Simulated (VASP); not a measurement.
# A VASP study of Cr2SbP (r2SCAN + D3(BJ) + U): structure first, properties next, part 3 of 6

Wanted: the relaxed cell of Cr2SbP and its properties. The cell is invented: it takes the structure of a Materials Project entry for Cr2SbAs (space group 187 there), with some of its atoms replaced by other elements, volume scaled by an estimate. It may not be a known or stable phase.

VASP 6.6.1, plane waves and PAW; the level of theory is named at each step.

Still holding for the runs below: The magnetic state follows from one typed start and may not be the lowest. The k-mesh is coarse for a metal. A U on the itinerant d states of such a compound is hard to justify; it moves the bands at the Fermi level and favours large moments.

So far, moment of the cell, from the last line of the log (μB): step 2 (rough relaxation of the start cell) 7.12; step 3 (full relaxation (r2SCAN + D3(BJ) + U)) 7.31. The relaxed cell has a = 3.577, c = 7.117 Å (conventional setting).

## 4. Density, ELF and potential (r2SCAN + D3(BJ) + U)

Level of this step: r2SCAN with D3(BJ), DFT+U (Cr d 6.2 eV), spin-polarised from a ferromagnetic start; plane waves and PAW (Sb, Cr_pv, P); invented cell (VASP).

The relaxed cell gets a fresh self-consistent run, on a basis set for its own volume, to fix the density and to check the remaining stress.

Contents of INCAR:

```
SYSTEM = Cr2SbP
PREC = Accurate
ENCUT = 400
EDIFF = 1E-06
NELM = 100
ISMEAR = -1
SIGMA = 0.05
LREAL = .FALSE.
ALGO = Normal
METAGGA = R2SCAN
IVDW = 12
VDW_S6 = 1
VDW_S8 = 0.78981345
VDW_A1 = 0.49484001
VDW_A2 = 5.73083694
LASPH = .TRUE.
NBANDS = 29
ISPIN = 2
MAGMOM = 0 3 3 0
LDAU = .TRUE.
LDAUTYPE = 2
LDAUL = -1 2 -1
LDAUU = 0 6.2 0
LDAUJ = 0 0 0
LDAUPRINT = 1
LMAXMIX = 4
LORBIT = 11
LWAVE = .FALSE.
LCHARG = .TRUE.
ISIF = 2
LELF = .TRUE.
LVHAR = .TRUE.
```

Contents of POSCAR:

```
Cr2SbP
1.0
    3.5773215348     -0.0000000376      0.0000000000
   -1.7886603286      3.0980508534      0.0000000000
    0.0000000000      0.0000000000      7.1173283687
Sb Cr P
1 2 1
Direct
    0.0000000000      0.0000000000      0.0000000000
    0.6666666700      0.3333333300      0.7078437096
    0.6666666700      0.3333333300      0.2921562904
    0.3333333300      0.6666666700      0.5000000000
```

Contents of KPOINTS:

```
Automatic mesh
0
Gamma
7 7 3
0 0 0
```

Potentials, in the order of the species: Sb, Cr_pv and P (PBE family, release 64).

On the command line:

```
$ mpirun -np 2 vasp_std
```

The program printed:

```text
[banner, memory and clock lines left out]
running    2 mpi-ranks, on    1 nodes
 distrk:  each k-point on    2 cores,    1 groups
 distr:  one band on    1 cores,    2 groups

 POSCAR found type information on POSCAR SbCrP
 POSCAR found :  3 types and       4 ions
 [... a notice as in an earlier step ...]

 LDA part: xc-table for (None), standard interpolation
|                                                                             |
|           W    W    AA    RRRRR   N    N  II  N    N   GGGG   !!!           |
|           W    W   A  A   R    R  NN   N  II  NN   N  G    G  !!!           |
|           W    W  A    A  R    R  N N  N  II  N N  N  G       !!!           |
|           W WW W  AAAAAA  RRRRR   N  N N  II  N  N N  G  GGG   !            |
|           WW  WW  A    A  R   R   N   NN  II  N   NN  G    G                |
|           W    W  A    A  R    R  N    N  II  N    N   GGGG   !!!           |
|                                                                             |
|     The number of bands has been changed from the values supplied in        |
|     The orbitals not found in the WAVECAR file will be initialized with     |
|     random numbers, which is usually adequate. For correlated               |
|     calculations, however, you should redo the groundstate calculation.     |
|     I found NBANDS = 29. Now, NBANDS = 30.                                  |
|                                                                             |

 POSCAR, INCAR and KPOINTS ok, starting setup
 FFT: planning ... GRIDC
 FFT: planning ... GRID_SOFT
 FFT: planning ... GRID
 WAVECAR not read
 entering main loop
       N       E                     dE             d eps       ncg     rms          rms(c)
DAV:   1     0.248265524040E+03    0.24827E+03   -0.15664E+04  2104   0.918E+02
DAV:   2    -0.478772145519E+02   -0.29614E+03   -0.28394E+03  2034   0.307E+02
DAV:   3    -0.616324392028E+02   -0.13755E+02   -0.13530E+02  2320   0.743E+01
DAV:   4    -0.618803134608E+02   -0.24787E+00   -0.24473E+00  2266   0.984E+00
DAV:   5    -0.618900177117E+02   -0.97043E-02   -0.96526E-02  2810   0.185E+00    0.150E+01
DAV:   6    -0.606165863576E+02    0.12734E+01   -0.39418E+01  2244   0.505E+01    0.243E+01
DAV:   7    -0.598168328565E+02    0.79975E+00   -0.51174E+00  2238   0.192E+01    0.101E+01
DAV:   8    -0.593488436822E+02    0.46799E+00   -0.18485E+00  2498   0.115E+01    0.452E+00
DAV:   9    -0.593667430143E+02   -0.17899E-01   -0.95267E-01  2472   0.690E+00    0.156E+00
DAV:  10    -0.593983102912E+02   -0.31567E-01   -0.99197E-02  2240   0.198E+00    0.105E+00
DAV:  11    -0.593976608127E+02    0.64948E-03   -0.21823E-02  2490   0.113E+00    0.599E-01
DAV:  12    -0.593990561276E+02   -0.13953E-02   -0.13050E-02  2528   0.769E-01    0.244E-01
DAV:  13    -0.594008185613E+02   -0.17624E-02   -0.42303E-03  2410   0.331E-01    0.112E-01
DAV:  14    -0.594011352214E+02   -0.31666E-03   -0.48331E-04  2484   0.124E-01    0.723E-02
DAV:  15    -0.594012216832E+02   -0.86462E-04   -0.11723E-04  2520   0.838E-02    0.450E-02
DAV:  16    -0.594012490519E+02   -0.27369E-04   -0.14491E-04  2462   0.887E-02    0.249E-02
DAV:  17    -0.594012672459E+02   -0.18194E-04   -0.43911E-05  2338   0.380E-02    0.599E-03
DAV:  18    -0.594012681820E+02   -0.93609E-06   -0.25273E-06  1960   0.945E-03
   1 F= -.60391193E+02 E0= -.60385859E+02  d E =-.106664E-01  mag=     7.3059
```

Run time: 46 s. Hardware: 2 MPI ranks of Intel Xeon 6975P-C (Granite Rapids), shared host; peak memory 0.34 GiB; 90 s of CPU time.

OUTCAR, selected parts (step 4):

```text
  LATTYP: Found a hexagonal cell.
 ALAT       =     3.5773215348
 C/A-ratio  =     1.9895690951

The static configuration has the point symmetry D_3h.

 Found     16 irreducible k-points:

   k-points           NKPTS =     16   k-points in BZ     NKDIM =     16   number of bands    NBANDS=     30

   ENCUT  =  400.0 eV  29.40 Ry    5.42 a.u.   5.83  5.83 11.61*2*pi/ulx,y,z

   NELECT =      34.0000    total number of electrons

atom =   2  type =  2  l = 2

 onsite density matrix

spin component  1

  0.8504 -0.0000 -0.0000  0.0929  0.0000
 -0.0000  0.7376 -0.0000  0.0000  0.0929
 -0.0000 -0.0000  0.9132 -0.0000 -0.0000
  0.0929  0.0000 -0.0000  0.7376  0.0000
  0.0000  0.0929 -0.0000  0.0000  0.8504

spin component  2

  0.0257  0.0000 -0.0000 -0.0220  0.0000
  0.0000  0.0457  0.0000  0.0000 -0.0220
 -0.0000  0.0000  0.0151  0.0000 -0.0000
 -0.0220  0.0000  0.0000  0.0457 -0.0000
  0.0000 -0.0220 -0.0000 -0.0000  0.0257

 occupancies and eigenvectors

  o =  0.0115  v =  0.0000  0.0000  0.0000  0.0000  0.0000 -0.2843  0.5101  0.0000 -0.1834  0.7908      0.0000  0.0000  0.0000  0.0000  0.0000  0.0000  0.0000  0.0000  0.0000  0.0000
  o =  0.0115  v =  0.0000  0.0000  0.0000  0.0000  0.0000 -0.7908 -0.1834 -0.0000 -0.5101 -0.2843      0.0000  0.0000  0.0000  0.0000  0.0000  0.0000  0.0000  0.0000  0.0000  0.0000
  o =  0.0151  v =  0.0000  0.0000  0.0000  0.0000  0.0000  0.0000  0.0000 -1.0000  0.0000  0.0000      0.0000  0.0000  0.0000  0.0000  0.0000  0.0000  0.0000  0.0000  0.0000  0.0000
  o =  0.0599  v =  0.0000  0.0000  0.0000  0.0000  0.0000  0.1834  0.7908  0.0000 -0.2843 -0.5101      0.0000  0.0000  0.0000  0.0000  0.0000  0.0000  0.0000  0.0000  0.0000  0.0000
  o =  0.0599  v =  0.0000  0.0000  0.0000  0.0000  0.0000 -0.5101  0.2843  0.0000  0.7908 -0.1834      0.0000  0.0000  0.0000  0.0000  0.0000  0.0000  0.0000  0.0000  0.0000  0.0000
  o =  0.6853  v = -0.1659 -0.8201  0.0000  0.2948  0.4615  0.0000  0.0000  0.0000  0.0000  0.0000      0.0000  0.0000  0.0000  0.0000  0.0000  0.0000  0.0000  0.0000  0.0000  0.0000
  o =  0.6853  v = -0.4615  0.2948 -0.0000  0.8201 -0.1659  0.0000  0.0000  0.0000  0.0000  0.0000      0.0000  0.0000  0.0000  0.0000  0.0000  0.0000  0.0000  0.0000  0.0000  0.0000
  o =  0.9027  v =  0.2948 -0.4615 -0.0000  0.1659 -0.8201  0.0000  0.0000  0.0000  0.0000  0.0000      0.0000  0.0000  0.0000  0.0000  0.0000  0.0000  0.0000  0.0000  0.0000  0.0000
  o =  0.9027  v =  0.8201  0.1659  0.0000  0.4615  0.2948  0.0000  0.0000  0.0000  0.0000  0.0000      0.0000  0.0000  0.0000  0.0000  0.0000  0.0000  0.0000  0.0000  0.0000  0.0000
  o =  0.9132  v =  0.0000  0.0000 -1.0000  0.0000  0.0000  0.0000  0.0000  0.0000  0.0000  0.0000      0.0000  0.0000  0.0000  0.0000  0.0000  0.0000  0.0000  0.0000  0.0000  0.0000

atom =   3  type =  2  l = 2

 onsite density matrix

spin component  1

  0.8504  0.0000 -0.0000 -0.0929  0.0000
  0.0000  0.7376  0.0000  0.0000 -0.0929
 -0.0000  0.0000  0.9132  0.0000 -0.0000
 -0.0929  0.0000  0.0000  0.7376 -0.0000
  0.0000 -0.0929 -0.0000 -0.0000  0.8504

spin component  2

  0.0257 -0.0000 -0.0000  0.0220  0.0000
 -0.0000  0.0457 -0.0000  0.0000  0.0220
 -0.0000 -0.0000  0.0151 -0.0000 -0.0000
  0.0220  0.0000 -0.0000  0.0457  0.0000
  0.0000  0.0220 -0.0000  0.0000  0.0257

 occupancies and eigenvectors

  o =  0.0115  v =  0.0000  0.0000  0.0000  0.0000  0.0000 -0.2843 -0.5101  0.0000  0.1834  0.7908      0.0000  0.0000  0.0000  0.0000  0.0000  0.0000  0.0000  0.0000  0.0000  0.0000
  o =  0.0115  v =  0.0000  0.0000  0.0000  0.0000  0.0000 -0.7908  0.1834 -0.0000  0.5101 -0.2843      0.0000  0.0000  0.0000  0.0000  0.0000  0.0000  0.0000  0.0000  0.0000  0.0000
  o =  0.0151  v =  0.0000  0.0000  0.0000  0.0000  0.0000  0.0000 -0.0000 -1.0000 -0.0000  0.0000      0.0000  0.0000  0.0000  0.0000  0.0000  0.0000  0.0000  0.0000  0.0000  0.0000
  o =  0.0599  v =  0.0000  0.0000  0.0000  0.0000  0.0000  0.1834 -0.7908  0.0000  0.2843 -0.5101      0.0000  0.0000  0.0000  0.0000  0.0000  0.0000  0.0000  0.0000  0.0000  0.0000
  o =  0.0599  v =  0.0000  0.0000  0.0000  0.0000  0.0000 -0.5101 -0.2843  0.0000 -0.7908 -0.1834      0.0000  0.0000  0.0000  0.0000  0.0000  0.0000  0.0000  0.0000  0.0000  0.0000
  o =  0.6853  v = -0.1659  0.8201  0.0000 -0.2948  0.4615  0.0000  0.0000  0.0000  0.0000  0.0000      0.0000  0.0000  0.0000  0.0000  0.0000  0.0000  0.0000  0.0000  0.0000  0.0000
  o =  0.6853  v = -0.4615 -0.2948 -0.0000 -0.8201 -0.1659  0.0000  0.0000  0.0000  0.0000  0.0000      0.0000  0.0000  0.0000  0.0000  0.0000  0.0000  0.0000  0.0000  0.0000  0.0000
  o =  0.9027  v =  0.2948  0.4615 -0.0000 -0.1659 -0.8201  0.0000  0.0000  0.0000  0.0000  0.0000      0.0000  0.0000  0.0000  0.0000  0.0000  0.0000  0.0000  0.0000  0.0000  0.0000
  o =  0.9027  v =  0.8201 -0.1659  0.0000 -0.4615  0.2948  0.0000  0.0000  0.0000  0.0000  0.0000      0.0000  0.0000  0.0000  0.0000  0.0000  0.0000  0.0000  0.0000  0.0000  0.0000
  o =  0.9132  v =  0.0000 -0.0000 -1.0000 -0.0000  0.0000  0.0000  0.0000  0.0000  0.0000  0.0000      0.0000  0.0000  0.0000  0.0000  0.0000  0.0000  0.0000  0.0000  0.0000  0.0000

 E-fermi :   7.2210

 spin component 1
 k-point     1 :       0.0000    0.0000    0.0000
  band No.  band energies     occupation
    ...
     15       3.9481      1.00000
     16       4.2505      1.00000
     17       4.2505      1.00000
     18       5.4699      1.00000
     19       5.4700      1.00000
     20       7.3037      0.16067
     21       9.6131      0.00000
     22       9.6131      0.00000
     23      10.1394      0.00000
     24      10.1599      0.00000
    ...

 k-point     2 :       0.1429    0.0000    0.0000
  band No.  band energies     occupation
    ...
     15       3.9660      1.00000
     16       4.1574      1.00000
     17       4.1635      1.00000
     18       5.1379      1.00000
     19       5.4712      1.00000
     20       7.9034      0.00000
     21       8.0149      0.00000
     22       9.1156      0.00000
     23       9.6631      0.00000
     24      10.1544      0.00000
    ...

 k-point     3 :       0.2857    0.0000    0.0000
  band No.  band energies     occupation
    ...
     16       4.0053      1.00000
     17       4.1370      1.00000
     18       4.7642      1.00000
     19       5.4935      1.00000
     20       5.7633      1.00000
     21       7.9419      0.00000
     22       8.0649      0.00000
     23       8.8017      0.00000
     24      10.1527      0.00000
     25      10.1548      0.00000
    ...

 k-point     4 :       0.4286    0.0000    0.0000
  band No.  band energies     occupation
    ...
     17       4.4043      1.00000
     18       4.6809      1.00000
     19       4.9381      1.00000
     20       5.5397      1.00000
     21       7.0429      0.97242
     22       7.2560      0.33172
     23       8.1527      0.00000
     24      10.1545      0.00000
     25      10.1609      0.00000
     26      10.4694      0.00000
    ...

 Edisp (eV)   -0.98992

  Total      -0.02890    -0.02890     0.01676    -0.00000     0.00000    -0.00000
  in kB      -0.58705    -0.58705     0.34038    -0.00000     0.00000    -0.00000
  external pressure =       -0.28 kB  Pullay stress =        0.00 kB

  energy-cutoff  :      400.00
  volume of cell :       78.88
      direct lattice vectors                 reciprocal lattice vectors
     3.577321535 -0.000000038  0.000000000     0.279538754  0.161391760  0.000000000
    -1.788660329  3.098050853  0.000000000     0.000000003  0.322783600  0.000000000
     0.000000000  0.000000000  7.117328369     0.000000000  0.000000000  0.140502159

 POSITION                                       TOTAL-FORCE (eV/Angst)
 -----------------------------------------------------------------------------------
      0.00000      0.00000      0.00000        -0.000000     -0.000000      0.000000
      1.78866      1.03268      5.03796         0.000000      0.000000     -0.000137
      1.78866      1.03268      2.07937         0.000000      0.000000      0.000137
      0.00000      2.06537      3.55866        -0.000000     -0.000000      0.000000
 -----------------------------------------------------------------------------------
    total drift:                               -0.000033      0.000022      0.000000

  FREE ENERGIE OF THE ION-ELECTRON SYSTEM (eV)
  ---------------------------------------------------
  free  energy   TOTEN  =       -60.3911925014 eV

  energy  without entropy=      -60.3805260840  energy(sigma->0) =      -60.38585929

 total charge
# of ion       s       p       d       tot
------------------------------------------
    1        1.158   1.263   0.028   2.450
    2        0.284   6.174   4.224  10.682
    3        0.284   6.174   4.224  10.682
    4        1.023   1.535   0.000   2.558
--------------------------------------------------
tot          2.750  15.146   8.476  26.373

 magnetization (x)
# of ion       s       p       d       tot
------------------------------------------
    1       -0.008  -0.172   0.005  -0.176
    2        0.044   0.021   3.916   3.981
    3        0.044   0.021   3.916   3.981
    4       -0.049  -0.429   0.000  -0.478
--------------------------------------------------
tot          0.031  -0.559   7.838   7.309

[... 3 parts as in an earlier step ...]

[... 10 further parts left out ...]
```

With spin, VASP writes an ELF for each channel.

Numbers from this step:

| Property | Result |
| --- | --- |
| SCF cycles | 18 |
| bands | 30 |
| free energy (TOTEN) | -60.3912 eV |
| energy at zero smearing | -60.3859 eV |
| pressure | -0.02779 GPa |

Valence electrons inside each PAW sphere by angular momentum. Sphere charges, by row:

| atom | s (e) | p (e) | d (e) | tot (e) |
| --- | --- | --- | --- | --- |
| Sb1 | 1.158 | 1.263 | 0.028 | 2.45 |
| Cr2 | 0.284 | 6.174 | 4.224 | 10.68 |
| Cr3 | 0.284 | 6.174 | 4.224 | 10.68 |
| P4 | 1.023 | 1.535 | 0 | 2.558 |

Spin density in the ac plane at fractional y = 0.333, with atoms of Cr within 0.2 Å of it.

Ten even steps from '0' (-0.1 e/Å³) to '9' (4.6 e/Å³), each cell a mean:
```
00000000000000
00000000000000
00000000000000
00000000000000
00000000122100
00000002465210
00000013798410
00000002587310
00000001233100
00000000011000
00000000000000
00000000000000
00000000000000
00000000000000
00000000122100
00000002465210
00000013798410
00000002587310
00000001232100
00000000011000
00000000000000
00000000000000
00000000000000
00000000000000
```
Columns run along a (3.6 Å), rows up along c (7.1 Å). Atoms in or near the plane, at fractional coordinates: Cr at (0.67, 0.71), Cr at (0.67, 0.29).

Electrostatic potential energy in the ac plane at fractional y = 0.333, with atoms of Cr within 0.2 Å of it. With pseudopotentials it is smooth inside the atoms' cores, unlike the true potential.

Ten even steps from '0' (-54 eV) to '9' (2 eV), each cell a mean:
```
88788999999999
98888999999999
99999999999999
99999998877899
99999985433579
99999973100258
99999862000147
99999862000147
99999985322468
99999998656789
99999999999999
99899999999999
99999999999999
99999998877899
99999985433579
99999973100258
99999862000147
99999862000147
99999985322468
99999997656789
99999999999999
99889999999999
88888999999999
88778999999999
```
Columns run along a (3.6 Å; values clipped at the 3rd and 97th percentile), rows up along c (7.1 Å). Atoms in or near the plane, at fractional coordinates: Cr at (0.67, 0.71), Cr at (0.67, 0.29).

ELF of up spins in the ac plane at fractional y = 0.333, with atoms of Cr within 0.2 Å of it. It is the smooth field of the valence electrons, not physical close to the nuclei.

Ten even steps from '_' (0.01) to '@' (0.74), each cell a mean:
```
@@@@@@@@@@%%**==::::::--++##
%%@@@@@@@@##**--::::::--==##
####%%%%##**==::::::::::--++
==++**++++--::::------::::--
::------::::::--==++==--::::
::::::::::::--==--::::----::
::::....::::====..____--==--
::::::::::::====::__..--==--
--==++++==------======----::
++**##****==--::--====--::--
##########**==::::::::::--++
##%%####%%##++--::::::::==**
##########**==::::::::::--++
**######**++--::------::::==
==++++++==--::--======------
::--------::--==--::::------
::::::::::::====..____--==--
::........::--==::__..--==--
::::::::::::::--========--::
--========--::::======--::::
**######**++--::::::::::--==
%%@@@@@@%%##++--::::::::==**
@@@@@@@@@@%%**==::::::--++##
@@@@@@@@@@%%**==--::::--++##
```
Columns run along a (3.6 Å), rows up along c (7.1 Å). Atoms in or near the plane, at fractional coordinates: Cr at (0.67, 0.71), Cr at (0.67, 0.29).

In this run the pressure is -0.03 GPa, small enough to go on.

(Part 3 of 6 ends here.)

[Lines on the potential files, build, host, timing and source positions are cut from VASP's logs without a mark.]

[Logs are printed without paths, hosts, clocks, repeated set-up lines and the standing remarks that a program may print on its own settings, such as how far it seeks lower states.]

[Hosts, paths, dates, database ids (printed as entryN), source tags and the programs' standing remarks are cut or masked in the printed files.]

[A measured line is paired with the nearest computed mode of its activity, which favours agreement.]

[In band tables of VASP the shares of atoms and orbitals are scaled to a sum of 1 inside the atoms' spheres.]
